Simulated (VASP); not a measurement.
# Which native defect does ZrC form most easily?, part 5 of 6

Which native defect is cheapest in ZrC, and how does that change with the growth condition? The start is a cell from a database of measured crystal structures.

VASP 6.6.1, plane waves and PAW; the level of theory is named at each step.

So far, formation energy of the neutral defect (eV): step 7 (energies of this defect, 53 atoms, defect vacancy, element …) 9.65.

The database entry behind the starting cell differs from later determinations by our own check (an axis about 0.7 % long against later determinations), so it need not match the best structure at ambient conditions.

### Step 8. The defect cell, 53 atoms, defect C vacancy

This step: PBEsol; plane waves and PAW (Zr_sv, C) (VASP 6.6.1).

System of this step: Zr27C26. The cell holds 53 atoms: 27 Zr and 26 C. Its edges and angles: a = 9.910 Å, b = 9.910 Å, c = 9.910 Å, α = 60.0°, β = 60.0°, γ = 60.0°. It derives from ZrC. Nearest the centre at fractional (0.000, 0.000, 0.000): Zr21 at 2.34 Å, Zr9 at 2.34 Å, Zr25 at 2.34 Å, Zr3 at 2.34 Å, Zr7 at 2.34 Å, Zr19 at 2.34 Å, C29 at 3.30 Å, C32 at 3.30 Å.

INCAR

```
SYSTEM = Zr27C26
PREC = Normal
ENCUT = 400
EDIFF = 1E-05
NELM = 120
ISMEAR = 1
SIGMA = 0.2
LREAL = Auto
ALGO = Fast
GGA = PS
NBANDS = 256
LASPH = .TRUE.
LORBIT = 11
LWAVE = .FALSE.
LCHARG = .TRUE.
KPAR = 4
NCORE = 2
IBRION = 2
NSW = 50
ISIF = 2
EDIFFG = -0.03
POTIM = 0.4
MAXMIX = 40
ISYM = 2
```

POSCAR

```
Zr27C26
1.0
    0.0000000000      7.0072393374      7.0072393374
    7.0072393374      0.0000000000      7.0072393374
    7.0072393374      7.0072393374      0.0000000000
Zr C
27 26
Direct
    0.1666666700      0.1666666700      0.1666666700
    0.1666666700      0.1666666700      0.5000000000
    0.1666666700      0.1666666700      0.8333333300
    0.1666666700      0.5000000000      0.1666666700
    0.1666666700      0.5000000000      0.5000000000
    0.1666666700      0.5000000000      0.8333333300
    0.1666666700      0.8333333300      0.1666666700
    0.1666666700      0.8333333300      0.5000000000
    0.1666666700      0.8333333300      0.8333333300
    0.5000000000      0.1666666700      0.1666666700
    0.5000000000      0.1666666700      0.5000000000
    0.5000000000      0.1666666700      0.8333333300
    0.5000000000      0.5000000000      0.1666666700
    0.5000000000      0.5000000000      0.5000000000
    0.5000000000      0.5000000000      0.8333333300
    0.5000000000      0.8333333300      0.1666666700
    0.5000000000      0.8333333300      0.5000000000
    0.5000000000      0.8333333300      0.8333333300
    0.8333333300      0.1666666700      0.1666666700
    0.8333333300      0.1666666700      0.5000000000
    0.8333333300      0.1666666700      0.8333333300
    0.8333333300      0.5000000000      0.1666666700
    0.8333333300      0.5000000000      0.5000000000
    0.8333333300      0.5000000000      0.8333333300
    0.8333333300      0.8333333300      0.1666666700
    0.8333333300      0.8333333300      0.5000000000
    0.8333333300      0.8333333300      0.8333333300
    0.0000000000      0.0000000000      0.3333333300
    0.0000000000      0.0000000000      0.6666666700
    0.0000000000      0.3333333300      0.0000000000
    0.0000000000      0.3333333300      0.3333333300
    0.0000000000      0.3333333300      0.6666666700
    0.0000000000      0.6666666700      0.0000000000
    0.0000000000      0.6666666700      0.3333333300
    0.0000000000      0.6666666700      0.6666666700
    0.3333333300      0.0000000000      0.0000000000
    0.3333333300      0.0000000000      0.3333333300
    0.3333333300      0.0000000000      0.6666666700
    0.3333333300      0.3333333300      0.0000000000
    0.3333333300      0.3333333300      0.3333333300
    0.3333333300      0.3333333300      0.6666666700
    0.3333333300      0.6666666700      0.0000000000
    0.3333333300      0.6666666700      0.3333333300
    0.3333333300      0.6666666700      0.6666666700
    0.6666666700      0.0000000000      0.0000000000
    0.6666666700      0.0000000000      0.3333333300
    0.6666666700      0.0000000000      0.6666666700
    0.6666666700      0.3333333300      0.0000000000
    0.6666666700      0.3333333300      0.3333333300
    0.6666666700      0.3333333300      0.6666666700
    0.6666666700      0.6666666700      0.0000000000
    0.6666666700      0.6666666700      0.3333333300
    0.6666666700      0.6666666700      0.6666666700
```

KPOINTS

```
Automatic mesh
0
Gamma
3 3 3
0 0 0
```

The projector-augmented-wave data sets are Zr_sv and C (PBE family, release 64).

Launch:

```bash
> mpirun -np 8 vasp_std
```

Log:

```text
[... set-up lines as in an earlier step ...]
 entering main loop
       N       E                     dE             d eps       ncg     rms          rms(c)
DAV:   1     0.377220845613E+04    0.37722E+04   -0.19441E+05  2064   0.140E+03
DAV:   2    -0.182335891849E+03   -0.39545E+04   -0.38112E+04  2320   0.449E+02
DAV:   3    -0.596474081957E+03   -0.41414E+03   -0.40570E+03  3008   0.116E+02
DAV:   4    -0.629989582280E+03   -0.33516E+02   -0.33448E+02  2936   0.288E+01
DAV:   5    -0.632335791534E+03   -0.23462E+01   -0.23459E+01  2872   0.648E+00    0.112E+02
RMM:   6    -0.543938811531E+03    0.88397E+02   -0.46837E+02  2303   0.274E+01    0.513E+01
RMM:   7    -0.543446039102E+03    0.49277E+00   -0.52074E+01  2521   0.110E+01    0.236E+01
RMM:   8    -0.544031410522E+03   -0.58537E+00   -0.15082E+01  2861   0.488E+00    0.413E+00
RMM:   9    -0.544174589415E+03   -0.14318E+00   -0.28742E+00  2886   0.219E+00    0.287E+00
RMM:  10    -0.544253894144E+03   -0.79305E-01   -0.89689E-01  3133   0.131E+00    0.126E+00
RMM:  11    -0.544281829997E+03   -0.27936E-01   -0.35869E-01  3190   0.865E-01    0.407E-01
RMM:  12    -0.544289665111E+03   -0.78351E-02   -0.11968E-01  3364   0.453E-01    0.211E-01
RMM:  13    -0.544294481269E+03   -0.48162E-02   -0.54693E-02  3524   0.271E-01    0.897E-02
WARNING in EDDRMM: call to ZHEGV failed, returncode =   8  4    202
RMM:  14    -0.544296263679E+03   -0.17824E-02   -0.18627E-02  3629   0.161E-01    0.570E-02
RMM:  15    -0.544297065643E+03   -0.80196E-03   -0.81110E-03  3550   0.105E-01    0.293E-02
RMM:  16    -0.544297416035E+03   -0.35039E-03   -0.35376E-03  3425   0.744E-02    0.901E-03
RMM:  17    -0.544297604865E+03   -0.18883E-03   -0.18743E-03  3187   0.506E-02    0.121E-02
WARNING in EDDRMM: call to ZHEGV failed, returncode =   6  3    116
WARNING in EDDRMM: call to ZHEGV failed, returncode =   6  3    118
RMM:  18    -0.544297692762E+03   -0.87897E-04   -0.83936E-04  2893   0.364E-02    0.444E-03
WARNING in EDDRMM: call to ZHEGV failed, returncode =   6  3     36
RMM:  19    -0.544297741089E+03   -0.48327E-04   -0.47927E-04  2539   0.260E-02    0.225E-03
RMM:  20    -0.544297763152E+03   -0.22063E-04   -0.26305E-04  2448   0.199E-02    0.135E-02
RMM:  21    -0.544297786030E+03   -0.22878E-04   -0.15246E-04  2278   0.192E-02    0.228E-02
RMM:  22    -0.544297786154E+03   -0.12472E-06   -0.10855E-04  2227   0.164E-02    0.650E-03
WARNING in EDDRMM: call to ZHEGV failed, returncode =   6  3    123
RMM:  23    -0.544297794470E+03   -0.83153E-05   -0.87989E-05  1713   0.111E-02
   1 F= -.54429779E+03 E0= -.54429522E+03  d E =-.544298E+03
 curvature:   0.00 expect dE= 0.000E+00 dE for cont linesearch  0.000E+00
 trial: gam= 0.00000 g(F)=  0.954E+00 g(S)=  0.000E+00 ort = 0.000E+00 (trialstep = 0.100E+01)
 search vector abs. value=  0.954E+00
 bond charge predicted
       N       E                     dE             d eps       ncg     rms          rms(c)
DAV:   1    -0.544371371188E+03   -0.73585E-01   -0.16757E+02  2136   0.302E+01    0.335E+00
RMM:   2    -0.549879405030E+03   -0.55080E+01   -0.19164E+01  2354   0.136E+01    0.394E+01
RMM:   3    -0.546205877605E+03    0.36735E+01   -0.27766E+00  2350   0.509E+00    0.203E+01
RMM:   4    -0.547246348810E+03   -0.10405E+01   -0.10735E+00  2881   0.213E+00    0.287E+01
RMM:   5    -0.545193904134E+03    0.20524E+01   -0.19862E+00  2452   0.458E+00    0.128E+01
RMM:   6    -0.544838799072E+03    0.35511E+00   -0.10904E+00  2509   0.308E+00    0.453E+00
RMM:   7    -0.545494617777E+03   -0.65582E+00   -0.11923E+00  2201   0.350E+00    0.153E+01
RMM:   8    -0.545093782497E+03    0.40084E+00   -0.14029E-01  2186   0.123E+00    0.989E+00
RMM:   9    -0.544842509435E+03    0.25127E+00   -0.47411E-01  2535   0.215E+00    0.399E+00
RMM:  10    -0.544818572832E+03    0.23937E-01   -0.30004E-01  2636   0.136E+00    0.871E-01
RMM:  11    -0.544824680470E+03   -0.61076E-02   -0.50576E-02  2891   0.344E-01    0.784E-01
RMM:  12    -0.544826331408E+03   -0.16509E-02   -0.12957E-02  2774   0.160E-01    0.918E-01
RMM:  13    -0.544830378183E+03   -0.40468E-02   -0.50406E-03  2689   0.169E-01    0.128E+00
RMM:  14    -0.544827026519E+03    0.33517E-02   -0.61509E-03  2578   0.226E-01    0.516E-01
RMM:  15    -0.544826877785E+03    0.14873E-03   -0.37248E-03  2885   0.138E-01    0.270E-01
RMM:  16    -0.544826945671E+03   -0.67886E-04   -0.79317E-04  2988   0.505E-02    0.197E-01
WARNING in EDDRMM: call to ZHEGV failed, returncode =   8  4    120
WARNING in EDDRMM: call to ZHEGV failed, returncode =   8  4    121
WARNING in EDDRMM: call to ZHEGV failed, returncode =   6  3    122
WARNING in EDDRMM: call to ZHEGV failed, returncode =   6  3    182
RMM:  17    -0.544826876775E+03    0.68896E-04   -0.37319E-04  2644   0.444E-02    0.112E-01
RMM:  18    -0.544826857590E+03    0.19185E-04   -0.22695E-04  2711   0.269E-02    0.489E-02
RMM:  19    -0.544826851859E+03    0.57306E-05   -0.72813E-05  2142   0.182E-02
   2 F= -.54482685E+03 E0= -.54482130E+03  d E =-.529057E+00
[...]
WARNING in EDDRMM: call to ZHEGV failed, returncode =   6  3    142
[...]
3 F= -.54483156E+03 E0= -.54482557E+03  d E =-.533762E+00
 curvature:  -0.55 expect dE=-0.918E-02 dE for cont linesearch -0.158E-05
 trial: gam= 0.01571 g(F)=  0.166E-01 g(S)=  0.000E+00 ort = 0.165E-02 (trialstep = 0.102E+01)
 search vector abs. value=  0.169E-01
 bond charge predicted
       N       E                     dE             d eps       ncg     rms          rms(c)
DAV:   1    -0.544833231425E+03   -0.16810E-02   -0.30967E+00  2208   0.456E+00    0.234E-01
RMM:   2    -0.544839873056E+03   -0.66416E-02   -0.67731E-02  2282   0.709E-01    0.799E-01
RMM:   3    -0.544846477028E+03   -0.66040E-02   -0.37061E-02  2757   0.488E-01    0.101E+00
RMM:   4    -0.544839401954E+03    0.70751E-02   -0.15032E-02  2404   0.318E-01    0.437E-01
RMM:   5    -0.544839851183E+03   -0.44923E-03   -0.96497E-03  3116   0.137E-01    0.298E-01
RMM:   6    -0.544839757781E+03    0.93402E-04   -0.12160E-03  3096   0.649E-02    0.177E-01
RMM:   7    -0.544839866517E+03   -0.10874E-03   -0.99029E-04  3158   0.486E-02    0.159E-01
RMM:   8    -0.544839776392E+03    0.90124E-04   -0.35712E-04  3116   0.433E-02    0.622E-02
WARNING in EDDRMM: call to ZHEGV failed, returncode =   6  3    141
RMM:   9    -0.544839779422E+03   -0.30301E-05   -0.18820E-04  2987   0.211E-02    0.528E-02
RMM:  10    -0.544839793526E+03   -0.14103E-04   -0.82527E-05  2273   0.134E-02    0.331E-02
RMM:  11    -0.544839794384E+03   -0.85831E-06   -0.29599E-05  1600   0.956E-03
   4 F= -.54483979E+03 E0= -.54483350E+03  d E =-.823827E-02
 trial-energy change:   -0.008238  1 .order   -0.008291   -0.017004    0.000422
 step:   0.9951(harm=  0.9956)  dis= 0.00418  next Energy=  -544.839800 (dE=-0.824E-02)
 reached required accuracy - stopping structural energy minimisation
```

Run time: 4.2 min. Hardware: 8 MPI ranks of AMD EPYC 7R43, shared host; peak memory 2.9 GiB; 34 min of CPU time.

Parts of OUTCAR (step 8):

```text
   NELECT =     428.0000    total number of electrons

 E-fermi :   9.6090

 k-point     1 :       0.0000    0.0000    0.0000
  band No.  band energies     occupation
    ...
    212       9.3912      2.06410
    213       9.3915      2.06395
    214       9.3922      2.06358
    215       9.3925      2.06343
    216       9.3925      2.06343
    217      10.2165     -0.00015
    218      10.2170     -0.00015
    219      10.2170     -0.00015
    220      10.6860     -0.00000
    221      10.6860     -0.00000
    ...

  Total       -3.1591159     -3.1591159     -3.1591159     -0.0000000     -0.0000000     -0.0000000
  in kB       -7.3553830     -7.3553830     -7.3553830     -0.0000000     -0.0000000     -0.0000000
  external PRESSURE =      -7.3553830 kB  Pullay stress =       0.0000000 kB

 POSITION                                       TOTAL-FORCE (eV/Angst)
 -----------------------------------------------------------------------------------
      2.33277      2.33277      2.33277         0.008846      0.008846      0.008846
      4.67447      4.67447      2.33277        -0.008846     -0.008846      0.008846
      7.00724      7.00724      2.41765         0.000000      0.000000      0.019647
      4.67447      2.33277      4.67447        -0.008846      0.008846     -0.008846
      7.00724      4.67127      4.67127         0.000000      0.007978      0.007978
      9.34321      7.00724      4.67127        -0.007978      0.000000      0.007978
      7.00724      2.41765      7.00724         0.000000      0.019647      0.000000
      9.34321      4.67127      7.00724        -0.007978      0.007978      0.000000
     11.59683      7.00724      7.00724        -0.019647      0.000000      0.000000
      2.33277      4.67447      4.67447         0.008846     -0.008846     -0.008846
      4.67127      7.00724      4.67127         0.007978      0.000000      0.007978
      7.00724      9.34321      4.67127         0.000000     -0.007978      0.007978
      4.67127      4.67127      7.00724         0.007978      0.007978      0.000000
      7.00724      7.00724      7.00724         0.000000      0.000000      0.000000
      9.34321      9.34321      7.00724        -0.007978     -0.007978      0.000000
      7.00724      4.67127      9.34321         0.000000      0.007978     -0.007978
      9.34321      7.00724      9.34321        -0.007978      0.000000     -0.007978
     11.68171      9.34001      9.34001        -0.008846      0.008846      0.008846
      2.41765      7.00724      7.00724         0.019647      0.000000      0.000000
      4.67127      9.34321      7.00724         0.007978     -0.007978      0.000000
      7.00724     11.59683      7.00724         0.000000     -0.019647      0.000000
      4.67127      7.00724      9.34321         0.007978      0.000000     -0.007978
      7.00724      9.34321      9.34321         0.000000     -0.007978     -0.007978
      9.34001     11.68171      9.34001         0.008846     -0.008846      0.008846
[...]
-----------------------------------------------------------------------------------
    total drift:                               -0.000000     -0.000000     -0.000000

  FREE ENERGIE OF THE ION-ELECTRON SYSTEM (eV)
  ---------------------------------------------------
  free  energy   TOTEN  =      -544.8397943842 eV

  energy  without entropy=     -544.8209183728  energy(sigma->0) =     -544.83350238

[... 8 parts as in an earlier step ...]

[... 8 further parts left out ...]
```

Relaxation path:

```tsv
step	energy less that of the first step (eV)	largest force (eV/Å)
1	0.0000	1.8440
2	-0.5291	0.2246
3	-0.5338	0.1559
4	-0.5420	0.0218
```

The atoms that moved most (Å):

```tsv
atom	dx	dy	dz	length
Zr3	0.000	0.000	0.082	0.082
Zr7	0.000	0.082	0.000	0.082
Zr19	0.082	0.000	0.000	0.082
Zr9	-0.082	0.000	0.000	0.082
Zr21	0.000	-0.082	0.000	0.082
Zr25	0.000	0.000	-0.082	0.082
C44	0.026	0.000	0.000	0.026
C43	0.000	-0.026	0.000	0.026
```

Numbers from this step:

```yaml
electronic_cycles: 61
electrons: 428
free_energy_toten: -544.8398 eV
energy_at_zero_smearing: -544.8335 eV
fermi_energy: 9.609 eV
```

Valence density in the ac plane at fractional y = 0.000, through the centre, with atoms of C within 0.45 Å of it. It is the smooth field of the valence electrons, not physical close to the nuclei.

Ten even steps from '0' (0.1 e/Å³) to '9' (1.6 e/Å³), each cell a mean:
```
0000000269972100159984100000
0000000125652100014663100000
0000000001221000001121100000
0000000000000000000000000000
0000001110000000111000000111
2100002343100001233210001234
7410012588520001488631001379
9831002599951001389962000279
9952001269962100259984100137
5642000125652100014663100013
1221000001221000001221100000
0000000000000000000000000000
0000001110000000110000000111
2100002343100001233210001233
7310002588520001478631001378
9831001599951001389962001279
9952001269973100259984100148
6642000125652100014663100013
1221000001221000001222100000
0000000000000000000000000000
0000001110000000111000000000
0000002342100001233200000000
0000002588420001488631000000
0000002599941001389962000000
```
Columns run along a (9.9 Å), rows up along c (9.9 Å). Atoms in or near the plane, at fractional coordinates: C at (0.00, 0.33), C at (0.00, 0.67), C at (0.33, 0.00), C at (0.33, 0.33), C at (0.33, 0.67), C at (0.67, 0.00), C at (0.67, 0.33), C at (0.67, 0.67).

The run ended after 4 ionic steps, 0.542 eV below its first step, once the forces on the free atoms met EDIFFG = -0.03.

The 6 first neighbours (Zr) lie 2.34 Å from the site in the perfect crystal and 2.42 Å on average after the relaxation (+3.5 %).

### Step 9. Energies of this defect, 53 atoms, defect vacancy, element C

This step: point defect, PBEsol; plane waves and PAW (VASP 6.6.1).

No new run; the numbers come from the runs before.

Numbers from this step:

| Property | Result |
| --- | --- |
| formation energy of the neutral defect | 1.132 eV |

Formation energy:

```tsv
formation energy (eV)	largest move (Å)
1.132	0.0819
```

E_f is E(defect cell) less E(perfect cell), corrected for the atoms exchanged with their references.

References, in eV an atom: C -9.632 (crystal Fd-3m) and Zr -9.083 (crystal P6_3/mmc). They were run at the supercell's cutoff and functional, without U, and count each element from its own phase.

[end of part 5 of 6]

[Lines on the potential files, build, host, timing and source positions are cut from VASP's logs without a mark.]

[Logs are printed without paths, hosts, clocks, repeated set-up lines and the standing remarks that a program may print on its own settings, such as how far it seeks lower states.]

[Hosts, paths, dates, database ids (printed as entryN), source tags and the programs' standing remarks are cut or masked in the printed files.]

[Runs that stopped without an error message from VASP are left out.]

[In band tables of VASP the shares of atoms and orbitals are scaled to a sum of 1 inside the atoms' spheres.]
